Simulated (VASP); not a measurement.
# SrB6 (Pm-3m) in VASP: notebook

One crystal, SrB6, is run at these levels: LDA, r2SCAN; tasks: band structure.

Everything below comes from runs of VASP 6.6.1. Logs are shortened: lines on timing, memory, paths and dates and some standing lists are left out, and cuts for length are marked.

**1. The structure**

Symmetry: Pm-3m, No. 221, cubic system. The conventional cell has a = 4.190 Å, b = 4.190 Å, c = 4.190 Å, α = 90.00°, β = 90.00°, γ = 90.00°. Sr (site symmetry m-3m) has 24 B at 3.09 Å as nearest neighbours. Around B (site symmetry 4mm) lie 5 B at 1.73 to 1.74 Å.

**2. Band structure, LDA, spin-orbit coupling, no magnetisation**

The input, INCAR:

```
PREC = Accurate
ENCUT = 520
EDIFF = 1E-6
ISMEAR = 0
SIGMA = 0.02
LREAL = False
LASPH = True
NELM = 60
ALGO = Normal
ISIF = 2
LWAVE = False
LCHARG = False
MAGMOM = 0 0 0 0 0 0 0 0 0 0 0 0 0 0 0 0 0 0 0 0 0
LORBIT = 11
LSORBIT = True
GGA_COMPAT = False
KPAR = 4
```

The input, KPOINTS:

```
Automatic mesh
0
Gamma
  6 6 6
```

The input, POSCAR:

```
SrB6
1.0
    4.1900000000      0.0000000000      0.0000000000
    0.0000000000      4.1900000000      0.0000000000
    0.0000000000      0.0000000000      4.1900000000
Sr B
1 6
Direct
    0.0000000000      0.0000000000      0.0000000000
    0.5000000000      0.7930000000      0.5000000000
    0.5000000000      0.2070000000      0.5000000000
    0.7930000000      0.5000000000      0.5000000000
    0.2070000000      0.5000000000      0.5000000000
    0.5000000000      0.5000000000      0.7930000000
    0.5000000000      0.5000000000      0.2070000000
```

The input, KPOINTS_OPT:

```
path GXMGRX,MR
20
line-mode
reciprocal
 0.0000000000  0.0000000000  0.0000000000  G
 0.0000000000  0.5000000000  0.0000000000  X

 0.0000000000  0.5000000000  0.0000000000  X
 0.5000000000  0.5000000000  0.0000000000  M

 0.5000000000  0.5000000000  0.0000000000  M
 0.0000000000  0.0000000000  0.0000000000  G

 0.0000000000  0.0000000000  0.0000000000  G
 0.5000000000  0.5000000000  0.5000000000  R

 0.5000000000  0.5000000000  0.5000000000  R
 0.0000000000  0.5000000000  0.0000000000  X

 0.5000000000  0.5000000000  0.0000000000  M
 0.5000000000  0.5000000000  0.5000000000  R
```

Potentials or basis: VASP PAW LDA potentials, release 64 (Sr_sv, B).

Started as:

```
$ cat potpaw_LDA.64/Sr_sv/POTCAR potpaw_LDA.64/B/POTCAR > POTCAR
$ mpirun -np 4 vasp_ncl > vasp.out
```

OUTCAR:

```text
PREC = Accurate
   ENCUT = 520
   EDIFF = 1E-6
   ISMEAR = 0
   LREAL = False
   LASPH = True
   NELM = 60
   ISIF = 2
   LORBIT = 11
   LSORBIT = True

 ion  position               nearest neighbor table
   1  0.000  0.000  0.000-   2 3.09   3 3.09   4 3.09   5 3.09   6 3.09   7 3.09   2 3.09   3 3.09
                             4 3.09   5 3.09   4 3.09   5 3.09   6 3.09   7 3.09   4 3.09   5 3.09
   2  0.500  0.793  0.500-   3 1.73   4 1.74   5 1.74   6 1.74   7 1.74   1 3.09   1 3.09   1 3.09
                             1 3.09
   3  0.500  0.207  0.500-   2 1.73   4 1.74   5 1.74   6 1.74   7 1.74   1 3.09   1 3.09   1 3.09
                             1 3.09
   4  0.793  0.500  0.500-   5 1.73   3 1.74   2 1.74   6 1.74   7 1.74   1 3.09   1 3.09   1 3.09
                             1 3.09
   5  0.207  0.500  0.500-   4 1.73   3 1.74   2 1.74   6 1.74   7 1.74   1 3.09   1 3.09   1 3.09
                             1 3.09
   6  0.500  0.500  0.793-   7 1.73   3 1.74   4 1.74   5 1.74   2 1.74   1 3.09   1 3.09   1 3.09
                             1 3.09
   7  0.500  0.500  0.207-   6 1.73   3 1.74   4 1.74   5 1.74   2 1.74   1 3.09   1 3.09   1 3.09
                             1 3.09

  LATTYP: Found a simple cubic cell.
 ALAT       =     4.1900000000

  Lattice vectors:

 A1 = (   4.1900000000,   0.0000000000,   0.0000000000)
 A2 = (   0.0000000000,   4.1900000000,   0.0000000000)
 A3 = (   0.0000000000,   0.0000000000,   4.1900000000)

Analysis of symmetry for initial positions (statically):
=====================================================================
 Subroutine PRICEL returns:
 Original cell was already a primitive cell.

 Routine SETGRP: Setting up the symmetry group for a
 simple cubic supercell.

 Subroutine GETGRP returns: Found 48 space group operations
 (whereof 48 operations were pure point group operations)
 out of a pool of 48 trial point group operations.

The static configuration has the point symmetry O_h .

Analysis of symmetry for dynamics (positions and initial velocities):
=====================================================================
 Subroutine PRICEL returns:
 Original cell was already a primitive cell.

 Routine SETGRP: Setting up the symmetry group for a
 simple cubic supercell.

 Subroutine GETGRP returns: Found 48 space group operations
 (whereof 48 operations were pure point group operations)
 out of a pool of 48 trial point group operations.

The dynamic configuration has the point symmetry O_h .

Analysis of structural, dynamic, and magnetic symmetry:
[... 978 lines left out ...]
      2.09500      3.32267      2.09500        -0.000000      0.745494     -0.000000
      2.09500      0.86733      2.09500        -0.000000     -0.745494      0.000000
      3.32267      2.09500      2.09500         0.745494      0.000000     -0.000000
      0.86733      2.09500      2.09500        -0.745494     -0.000000      0.000000
      2.09500      2.09500      3.32267         0.000000      0.000000      0.745494
      2.09500      2.09500      0.86733         0.000000     -0.000000     -0.745494
 -----------------------------------------------------------------------------------
    total drift:                               -0.000000     -0.000000     -0.000000

  FREE ENERGIE OF THE ION-ELECTRON SYSTEM (eV)
  ---------------------------------------------------
  free  energy   TOTEN  =       -49.9428955407 eV

  energy  without entropy=      -49.9428359957  energy(sigma->0) =      -49.94286577

 Spin-Orbit-Coupling matrix elements

 Ion:    1  E_soc:     -0.1950294
 l=   1
     0.0000000    -0.0324824    -0.0324824
    -0.0324824     0.0000000    -0.0324824
    -0.0324824    -0.0324824     0.0000000
 l=   2
     0.0000000    -0.0000055     0.0000000    -0.0000055    -0.0000170
    -0.0000055     0.0000000    -0.0000127    -0.0000055    -0.0000042
     0.0000000    -0.0000127     0.0000000    -0.0000127     0.0000000
    -0.0000055    -0.0000055    -0.0000127     0.0000000    -0.0000042
    -0.0000170    -0.0000042     0.0000000    -0.0000042     0.0000000
 l=   3
     0.0000000     0.0000000     0.0000000     0.0000000     0.0000000     0.0000000     0.0000000
     0.0000000     0.0000000     0.0000000     0.0000000     0.0000000     0.0000000     0.0000000
     0.0000000     0.0000000     0.0000000     0.0000000     0.0000000     0.0000000     0.0000000
     0.0000000     0.0000000     0.0000000     0.0000000     0.0000000     0.0000000     0.0000000
[... 109 lines left out ...]
 l=   2
     0.0000000     0.0000000     0.0000000     0.0000000     0.0000000
     0.0000000     0.0000000     0.0000000     0.0000000     0.0000000
     0.0000000     0.0000000     0.0000000     0.0000000     0.0000000
     0.0000000     0.0000000     0.0000000     0.0000000     0.0000000
     0.0000000     0.0000000     0.0000000     0.0000000     0.0000000
 l=   3
     0.0000000     0.0000000     0.0000000     0.0000000     0.0000000     0.0000000     0.0000000
     0.0000000     0.0000000     0.0000000     0.0000000     0.0000000     0.0000000     0.0000000
     0.0000000     0.0000000     0.0000000     0.0000000     0.0000000     0.0000000     0.0000000
     0.0000000     0.0000000     0.0000000     0.0000000     0.0000000     0.0000000     0.0000000
     0.0000000     0.0000000     0.0000000     0.0000000     0.0000000     0.0000000     0.0000000
     0.0000000     0.0000000     0.0000000     0.0000000     0.0000000     0.0000000     0.0000000
     0.0000000     0.0000000     0.0000000     0.0000000     0.0000000     0.0000000     0.0000000

 total charge

# of ion       s       p       d       tot
------------------------------------------
    1        1.997   5.801   0.220   8.019
    2        0.688   1.371   0.000   2.059
    3        0.688   1.371   0.000   2.059
    4        0.688   1.371   0.000   2.059
    5        0.688   1.371   0.000   2.059
    6        0.688   1.371   0.000   2.059
    7        0.688   1.371   0.000   2.059
--------------------------------------------------
tot          6.126  14.025   0.220  20.371

 magnetization (x)

# of ion       s       p       d       tot
------------------------------------------
    1        0.000   0.000   0.000   0.000
    2        0.000   0.000   0.000   0.000
    3       -0.000   0.000   0.000  -0.000
    4        0.000   0.000   0.000   0.000
    5        0.000   0.000   0.000   0.000
    6       -0.000   0.000   0.000  -0.000
    7       -0.000   0.000   0.000  -0.000
--------------------------------------------------
tot         -0.000   0.000   0.000  -0.000

 magnetization (y)

# of ion       s       p       d       tot
------------------------------------------
    1       -0.000   0.000   0.000  -0.000
    2        0.000   0.000   0.000   0.000
    3        0.000   0.000   0.000   0.000
    4       -0.000   0.000   0.000  -0.000
    5        0.000   0.000   0.000   0.000
    6       -0.000   0.000   0.000   0.000
    7       -0.000   0.000   0.000  -0.000
--------------------------------------------------
tot         -0.000   0.000   0.000   0.000

 magnetization (z)

# of ion       s       p       d       tot
------------------------------------------
    1        0.000   0.000   0.000   0.000
    2       -0.000   0.000   0.000   0.000
    3       -0.000   0.000   0.000   0.000
    4       -0.000   0.000   0.000   0.000
    5        0.000   0.000   0.000   0.000
    6        0.000   0.000   0.000   0.000
    7        0.000   0.000   0.000   0.000
--------------------------------------------------
tot          0.000   0.000   0.000   0.000
```

OSZICAR:

```text
N       E                     dE             d eps       ncg     rms          rms(c)
DAV:   1     0.113341935093E+03    0.11334E+03   -0.13606E+04  1440   0.145E+03
DAV:   2    -0.478393229368E+02   -0.16118E+03   -0.15723E+03  1884   0.289E+02
DAV:   3    -0.553065330483E+02   -0.74672E+01   -0.74354E+01  2048   0.591E+01
DAV:   4    -0.555197198655E+02   -0.21319E+00   -0.21298E+00  2160   0.789E+00
DAV:   5    -0.555233391245E+02   -0.36193E-02   -0.36189E-02  1900   0.916E-01    0.198E+01
DAV:   6    -0.507665009649E+02    0.47568E+01   -0.79038E+00  1732   0.159E+01    0.148E+01
DAV:   7    -0.499309114982E+02    0.83559E+00   -0.41193E+00  1776   0.119E+01    0.108E+01
DAV:   8    -0.499607301819E+02   -0.29819E-01   -0.56659E-01  2016   0.390E+00    0.550E+00
DAV:   9    -0.499526334018E+02    0.80968E-02   -0.28802E-01  1736   0.288E+00    0.850E-01
DAV:  10    -0.499429640064E+02    0.96694E-02   -0.64618E-02  1768   0.147E+00    0.244E-01
[... 42 further cycles ...]
DAV:   7    -0.304629052156E+04   -0.13327E-04     1984
DAV:   8    -0.304629052172E+04   -0.15575E-06     1392
       N       E                     dE             ncg
DAV:   1    -0.215064649244E+02   -0.18932E+05     1440
DAV:   2    -0.293544560105E+04   -0.29139E+04     1968
DAV:   3    -0.306365110647E+04   -0.12821E+03     2168
DAV:   4    -0.306706988240E+04   -0.34188E+01     2232
DAV:   5    -0.306712577125E+04   -0.55889E-01     2008
DAV:   6    -0.306712663370E+04   -0.86246E-03     2072
DAV:   7    -0.306712664769E+04   -0.13988E-04     2024
DAV:   8    -0.306712664807E+04   -0.37739E-06     1464
```

Run time: 88 s. Hardware: 4 MPI ranks of Intel Xeon 6975P-C (Granite Rapids), shared host; peak memory 0.37 GiB.

What came out:

- Free energy: -49.9429 eV
- Pressure: -4.4 GPa
- Largest force: 0.745 eV/Å
- Valence electrons inside the program's atomic spheres: Sr 8.02; B 2.06

Forces on the atoms (eV/Å):
```
Sr   0.000  0.000  0.000
B    0.000  0.745  0.000
B    0.000 -0.745  0.000
B    0.745  0.000  0.000
B   -0.745  0.000  0.000
B    0.000  0.000  0.745
B    0.000  0.000 -0.745
```

**3. Band structure, r2SCAN, spin-orbit coupling, no magnetisation**

Edit INCAR of step 2 so:

```diff
@@ -12,2 +12,3 @@
 LCHARG = False
+LNONCOLLINEAR = True
 MAGMOM = 0 0 0 0 0 0 0 0 0 0 0 0 0 0 0 0 0 0 0 0 0
@@ -16,2 +17,4 @@
 GGA_COMPAT = False
+METAGGA = R2SCAN
+LMIXTAU = True
 KPAR = 4
```

KPOINTS is that of step 2.

POSCAR is that of step 2.

KPOINTS_OPT is that of step 2.

Potentials or basis: VASP PAW PBE potentials, release 64 (Sr_sv, B).

Started as:

```
$ cat potpaw_PBE.64/Sr_sv/POTCAR potpaw_PBE.64/B/POTCAR > POTCAR
$ mpirun -np 4 vasp_ncl > vasp.out
```

It took 5 min on 4 MPI ranks of Intel Xeon 6975P-C (Granite Rapids), shared host; peak memory 0.43 GiB.

It converged, with:

```
Free energy                                           : -62.8829 eV
Pressure                                              : 1.4 GPa
Largest force                                         : 0.897 eV/Å
Valence electrons inside the program's atomic spheres : Sr 8.09; B 2.07
```

Forces on the atoms (eV/Å):
```
Sr   0.000  0.000  0.000
B    0.000  0.897  0.000
B    0.000 -0.897  0.000
B    0.897  0.000  0.000
B   -0.897  0.000  0.000
B    0.000  0.000  0.897
B    0.000  0.000 -0.897
```

Caveat: the PAW data sets were made with another functional, which shifts forces and pressure a little.
